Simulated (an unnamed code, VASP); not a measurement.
# SnAs in two plane-wave programs, part 2 of 2

One calculation is typed for both programs; each brings its own data sets and cutoff. How far apart do they land?

VASP 6.6.1 and the unnamed code.

So far: The starting structure; the unnamed code: relaxation of cell and atoms, HSE06.

The database entry behind the starting cell differs from later determinations by our own check (an axis about 0.7 % short against later determinations), so it need not match the best structure at ambient conditions.

## 3. VASP: relaxation of cell and atoms, HSE06

Level of this step: HSE06; plane waves and PAW (Sn_d, As) (VASP).

The same cell, functional, mesh and smearing now go to VASP, with its own data sets and cutoff.

Lines of VASP's logs that name or quote its potential files are left out.

Contents of INCAR:

```
SYSTEM = SnAs
PREC = Accurate
ENCUT = 450
EDIFF = 1E-06
NELM = 100
ISMEAR = 0
SIGMA = 0.03
LREAL = .FALSE.
ALGO = Normal
LHFCALC = .TRUE.
AEXX = 0.25
GGA = PE
HFSCREEN = 0.2
LASPH = .TRUE.
PRECFOCK = Fast
LORBIT = 11
LWAVE = .FALSE.
LCHARG = .FALSE.
KPAR = 2
IBRION = 2
NSW = 50
ISIF = 3
EDIFFG = -0.01
```

Contents of POSCAR:

```
SnAs
1.0
    0.0000000000      2.8405000000      2.8405000000
    2.8405000000      0.0000000000      2.8405000000
    2.8405000000      2.8405000000      0.0000000000
Sn As
1 1
Direct
    0.0000000000      0.0000000000      0.0000000000
    0.5000000000      0.5000000000      0.5000000000
```

Contents of KPOINTS:

```
Automatic mesh
0
Gamma
4 4 4
0 0 0
```

Potentials, in the order of the species: Sn_d and As (PBE family, release 64).

Started as:

```bash
mpirun -np 2 vasp_std
```

Numbers of over 12 decimals in the logs are rounded to 6 here.

The program printed:

```text
[banner, memory and clock lines left out]
running    2 mpi-ranks, on    1 nodes
 distrk:  each k-point on    1 cores,    2 groups
 distr:  one band on    1 cores,    1 groups

 POSCAR found type information on POSCAR SnAs
 POSCAR found :  2 types and       2 ions
 LDA part: xc-table for (Slater+PW92), standard interpolation
 found WAVECAR, reading the header
 POSCAR, INCAR and KPOINTS ok, starting setup
 FFT: planning ... GRIDC
 FFT: planning ... GRID_SOFT
 FFT: planning ... GRID
 reading WAVECAR
 the WAVECAR file was read successfully
 initial charge from wavefunction
 entering main loop
       N       E                     dE             d eps       ncg     rms          rms(c)
DAV:   1    -0.102628280367E+02   -0.10263E+02   -0.62838E-01   233   0.105E+01    0.196E+00
DAV:   2    -0.102687087605E+02   -0.58807E-02   -0.27029E-02   247   0.136E+00    0.131E+00
DAV:   3    -0.102676226049E+02    0.10862E-02   -0.14094E-03   282   0.493E-01    0.781E-01
DAV:   4    -0.102672612780E+02    0.36133E-03   -0.35809E-04   244   0.221E-01    0.458E-01
DAV:   5    -0.102671730204E+02    0.88258E-04   -0.11925E-04   251   0.116E-01    0.264E-01
DAV:   6    -0.102671478188E+02    0.25202E-04   -0.21775E-05   233   0.550E-02    0.151E-01
DAV:   7    -0.102671400098E+02    0.78090E-05   -0.51376E-06   228   0.269E-02    0.853E-02
DAV:   8    -0.102671369825E+02    0.30273E-05   -0.19836E-06   213   0.140E-02    0.480E-02
DAV:   9    -0.102671360830E+02    0.89946E-06   -0.63642E-07   119   0.742E-03
   1 F= -.10267136E+02 E0= -.10266294E+02  d E =-.102671E+02
 curvature:   0.00 expect dE= 0.000E+00 dE for cont linesearch  0.000E+00
 trial: gam= 0.00000 g(F)=  0.434E-47 g(S)=  0.131E-01 ort = 0.000E+00 (trialstep = 0.100E+01)
 search vector abs. value=  0.131E-01
 bond charge predicted
       N       E                     dE             d eps       ncg     rms          rms(c)
DAV:   1    -0.103877867874E+02   -0.12065E+00   -0.31245E+00   248   0.362E+01    0.193E+00
DAV:   2    -0.103060390233E+02    0.81748E-01   -0.79784E-02   243   0.589E+00    0.105E+00
DAV:   3    -0.102772874257E+02    0.28752E-01   -0.38082E-02   238   0.379E+00    0.483E-01
DAV:   4    -0.102713799875E+02    0.59074E-02   -0.92659E-03   261   0.164E+00    0.220E-01
DAV:   5    -0.102699826348E+02    0.13974E-02   -0.15981E-03   277   0.670E-01    0.112E-01
DAV:   6    -0.102695501616E+02    0.43247E-03   -0.26616E-04   269   0.291E-01    0.634E-02
DAV:   7    -0.102693990774E+02    0.15108E-03   -0.52963E-05   285   0.129E-01    0.380E-02
DAV:   8    -0.102693464734E+02    0.52604E-04   -0.13694E-05   293   0.594E-02    0.240E-02
DAV:   9    -0.102693317737E+02    0.14700E-04   -0.45118E-06   261   0.289E-02    0.162E-02
DAV:  10    -0.102693330108E+02   -0.12370E-05   -0.17315E-06   160   0.162E-02    0.113E-02
DAV:  11    -0.102693438923E+02   -0.10882E-04   -0.25648E-06   204   0.128E-02    0.875E-03
DAV:  12    -0.102693630178E+02   -0.19126E-04   -0.15301E-06   159   0.887E-03    0.652E-03
DAV:  13    -0.102693912340E+02   -0.28216E-04   -0.18210E-06   139   0.847E-03    0.448E-03
DAV:  14    -0.102694308928E+02   -0.39659E-04   -0.24082E-06   154   0.798E-03    0.229E-03
[...]
DAV:  40    -0.102694833193E+02    0.79380E-05   -0.14905E-07   119   0.245E-03    0.202E-03
DAV:  41    -0.102694732297E+02    0.10090E-04   -0.10591E-07   119   0.214E-03    0.130E-03
DAV:  42    -0.102694626093E+02    0.10620E-04   -0.61394E-08   114   0.169E-03    0.567E-04
DAV:  43    -0.102694528375E+02    0.97718E-05   -0.31366E-08   119   0.123E-03    0.137E-04
DAV:  44    -0.102694448958E+02    0.79417E-05   -0.20051E-08   114   0.870E-04    0.662E-04
DAV:  45    -0.102694393190E+02    0.55768E-05   -0.19460E-08   119   0.766E-04    0.103E-03
DAV:  46    -0.102694363565E+02    0.29625E-05   -0.25365E-08   114   0.946E-04    0.121E-03
DAV:  47    -0.102694358690E+02    0.48744E-06   -0.31154E-08   119   0.104E-03
   2 F= -.10269436E+02 E0= -.10268853E+02  d E =-.229979E-02
 trial-energy change:   -0.002300  1 .order   -0.002348   -0.013119    0.008422
 step:   0.6058(harm=  0.6090)  dis= 0.00000  next Energy=   -10.271099 (dE=-0.396E-02)
 bond charge predicted
       N       E                     dE             d eps       ncg     rms          rms(c)
DAV:   1    -0.102898734109E+02   -0.20437E-01   -0.46553E-01   248   0.133E+01    0.771E-01
DAV:   2    -0.102767166152E+02    0.13157E-01   -0.12769E-02   243   0.240E+00    0.414E-01
DAV:   3    -0.102723198270E+02    0.43968E-02   -0.59787E-03   238   0.154E+00    0.190E-01
DAV:   4    -0.102714443044E+02    0.87552E-03   -0.14215E-03   248   0.649E-01    0.868E-02
DAV:   5    -0.102712465370E+02    0.19777E-03   -0.24669E-04   277   0.263E-01    0.446E-02
DAV:   6    -0.102711892678E+02    0.57269E-04   -0.38622E-05   259   0.113E-01    0.251E-02
DAV:   7    -0.102711710734E+02    0.18194E-04   -0.80692E-06   245   0.501E-02    0.149E-02
DAV:   8    -0.102711654036E+02    0.56698E-05   -0.16721E-06   163   0.234E-02    0.913E-03
DAV:   9    -0.102711634296E+02    0.19740E-05   -0.97524E-07   129   0.120E-02    0.586E-03
DAV:  10    -0.102711621491E+02    0.12806E-05   -0.46887E-07   114   0.853E-03    0.395E-03
DAV:  11    -0.102711606129E+02    0.15362E-05   -0.18813E-07   119   0.525E-03    0.262E-03
DAV:  12    -0.102711588501E+02    0.17628E-05   -0.80727E-08   114   0.333E-03    0.176E-03
DAV:  13    -0.102711570778E+02    0.17723E-05   -0.48720E-08   114   0.239E-03    0.116E-03
DAV:  14    -0.102711554416E+02    0.16362E-05   -0.20327E-08   114   0.174E-03    0.797E-04
DAV:  15    -0.102711541216E+02    0.13200E-05   -0.11749E-08   119   0.108E-03    0.538E-04
DAV:  16    -0.102711532003E+02    0.92125E-06   -0.49904E-09   114   0.830E-04
   3 F= -.10271153E+02 E0= -.10270574E+02  d E =-.401712E-02
 curvature:  -0.30 expect dE=-0.623E-06 dE for cont linesearch -0.623E-06
 trial: gam= 0.00000 g(F)=  0.944E-48 g(S)=  0.204E-05 ort =-0.164E-03 (trialstep = 0.921E+00)
 search vector abs. value=  0.204E-05
 reached required accuracy - stopping structural energy minimisation
```

OUTCAR, selected parts (step 3):

```text
ion  position               nearest neighbor table
   1  0.000  0.000  0.000-   2 2.84   2 2.84   2 2.84   2 2.84   2 2.84   2 2.84
   2  0.500  0.500  0.500-   1 2.84   1 2.84   1 2.84   1 2.84   1 2.84   1 2.84

  LATTYP: Found a face centered cubic cell.
 ALAT       =     5.6810000000

 Subroutine GETGRP returns: Found 48 space group operations
 (whereof 48 operations were pure point group operations)

The static configuration has the point symmetry O_h .

 Found      8 irreducible k-points:

   k-points           NKPTS =      8   k-points in BZ     NKDIM =     64   number of bands    NBANDS=     13

   dimension x,y,z NGX =    28 NGY =   28 NGZ =   28
   dimension x,y,z NGXF=    56 NGYF=   56 NGZF=   56

   ENCUT  =  450.0 eV  33.07 Ry    5.75 a.u.   6.95  6.95  6.95*2*pi/ulx,y,z

   NELECT =      19.0000    total number of electrons

 k-points in reciprocal lattice and weights: Automatic mesh
   0.00000000  0.00000000  0.00000000       0.016
   0.25000000  0.00000000  0.00000000       0.125
   0.50000000  0.00000000  0.00000000       0.062
   0.25000000  0.25000000  0.00000000       0.094
   0.50000000  0.25000000  0.00000000       0.375
  -0.25000000  0.25000000  0.00000000       0.188
   0.50000000  0.50000000  0.00000000       0.047
  -0.25000000  0.50000000  0.25000000       0.094

  exchange ACFDT corr.  =         0.00000000  see jH, gK, PRB 81, 115126

 average (electrostatic) potential at core
       1 -94.0948       2 -43.8516

 E-fermi :   6.1681

 k-point     1 :       0.0000    0.0000    0.0000
  band No.  band energies     occupation
    ...
      6      -7.7988      2.00000
      7       4.4539      2.00000
      8       5.5860      2.00000
      9       5.5950      2.00000
     10       5.6040      2.00000
     11      13.2267      0.00000
     12      13.2290      0.00000
     13      13.2314      0.00000

 k-point     2 :       0.2500    0.0000    0.0000
  band No.  band energies     occupation
    ...
      5     -16.9417      2.00000
      6      -6.9858      2.00000
      7       0.4251      2.00000
      8       5.7386      2.00000
      9       5.7570      2.00000
     10       7.9354      0.00000
     11      10.3794      0.00000
     12      10.3845      0.00000
     13      10.9758      0.00000

 k-point     3 :       0.5000    0.0000    0.0000
  band No.  band energies     occupation
    ...
      5     -16.9302      2.00000
      6      -5.4627      2.00000
      7      -2.5566      2.00000
      8       6.1221      1.96975
      9       6.1673      1.03025
     10       8.2363      0.00000
     11       8.5913      0.00000
     12       8.5917      0.00000
     13       9.8707      0.00000

  Total       -0.0053155     -0.0053155     -0.0053155      0.0000000      0.0000000      0.0000000
  in kB       -0.1823742     -0.1823742     -0.1823742      0.0000000      0.0000000      0.0000000
  external PRESSURE =      -0.1823742 kB  Pullay stress =       0.0000000 kB

  energy-cutoff  :      450.00
  volume of cell :       46.70
      direct lattice vectors                 reciprocal lattice vectors
     0.000000000  2.858172710  2.858172710    -0.174936944  0.174936944  0.174936944
     2.858172710  0.000000000  2.858172710     0.174936944 -0.174936944  0.174936944
     2.858172710  2.858172710  0.000000000     0.174936944  0.174936944 -0.174936944

 POSITION                                       TOTAL-FORCE (eV/Angst)
 -----------------------------------------------------------------------------------
      0.00000      0.00000      0.00000        -0.000000     -0.000000     -0.000000
      2.85817      2.85817      2.85817         0.000000      0.000000      0.000000
 -----------------------------------------------------------------------------------
    total drift:                                0.000002      0.000002      0.000002

  FREE ENERGIE OF THE ION-ELECTRON SYSTEM (eV)
  ---------------------------------------------------
  free  energy   TOTEN  =       -10.2711532003 eV

  energy  without entropy=      -10.2699949631  energy(sigma->0) =      -10.27057408

 reached required accuracy - stopping structural energy minimisation

 total charge
# of ion       s       p       d       tot
------------------------------------------
    1        1.247   0.933  10.023  12.203
    2        1.265   1.499   0.033   2.797
--------------------------------------------------
tot          2.513   2.432  10.056  15.001

[... 3 further parts left out ...]
```

CONTCAR:

```
SnAs
   1.00000000000000
     0.0000000000000000    2.8581727104706616    2.8581727104706616
     2.8581727104706616    0.0000000000000000    2.8581727104706616
     2.8581727104706616    2.8581727104706616    0.0000000000000000
  Sn              As
     1     1
Direct
     0.0000000000000000    0.0000000000000000    0.0000000000000000
     0.5000000000000000    0.5000000000000000    0.5000000000000000
```

## 4. Differences

Known differences besides the PAW data sets themselves: exact exchange at q = 0 is treated differently, which shows on coarse meshes; VASP keeps PBE cores, the unnamed code makes them for the functional; both relaxations stop at a tolerance, which leaves soft axes loose, and VASP keeps its plane-wave basis; the data sets hold 29 valence electrons in the unnamed code (default PAW (the set named soft_2) files) and 19 in VASP; the cutoff is 420 eV in the unnamed code and 450 eV in VASP; the unnamed code adds a Pulay correction to the stress that steers its cell, VASP none; VASP takes a coarser grid for exact exchange (PRECFOCK = Fast). Total energies have different zeros and are not compared.

The two programs side by side:

```tsv
quantity	unnamed code	VASP	difference
volume (Å³)	46.77	46.70	+0.16 %
edge a after relaxation, in the typed setting (Å)	4.044	4.042	+0.05 %
```

The walks stopped with -0.01 GPa left in the unnamed code and -0.02 GPa in VASP; each walk ends within a tolerance, so the volume difference is uncertain by about these residues over the bulk modulus, most in soft cells.

## 5. Summary of results

- difference in volume (relaxation of cell and atoms, HSE06): 0.16 %

In words: The difference in volume is 0.16 % (relaxation of cell and atoms, HSE06), within the 1.2 % picked in this series as the mark of a large difference, as far as the stopping tolerances let one tell. Differences of this kind measure data sets and numerical settings, not the functional's error against experiment.

[Lines on the potential files, build, host, timing and source positions are cut from VASP's logs without a mark.]

[Logs are printed without paths, hosts, clocks, repeated set-up lines and the standing remarks that a program may print on its own settings, such as how far it seeks lower states.]

[Hosts, paths, dates, database ids (printed as entryN), source tags and the programs' standing remarks are cut or masked in the printed files.]
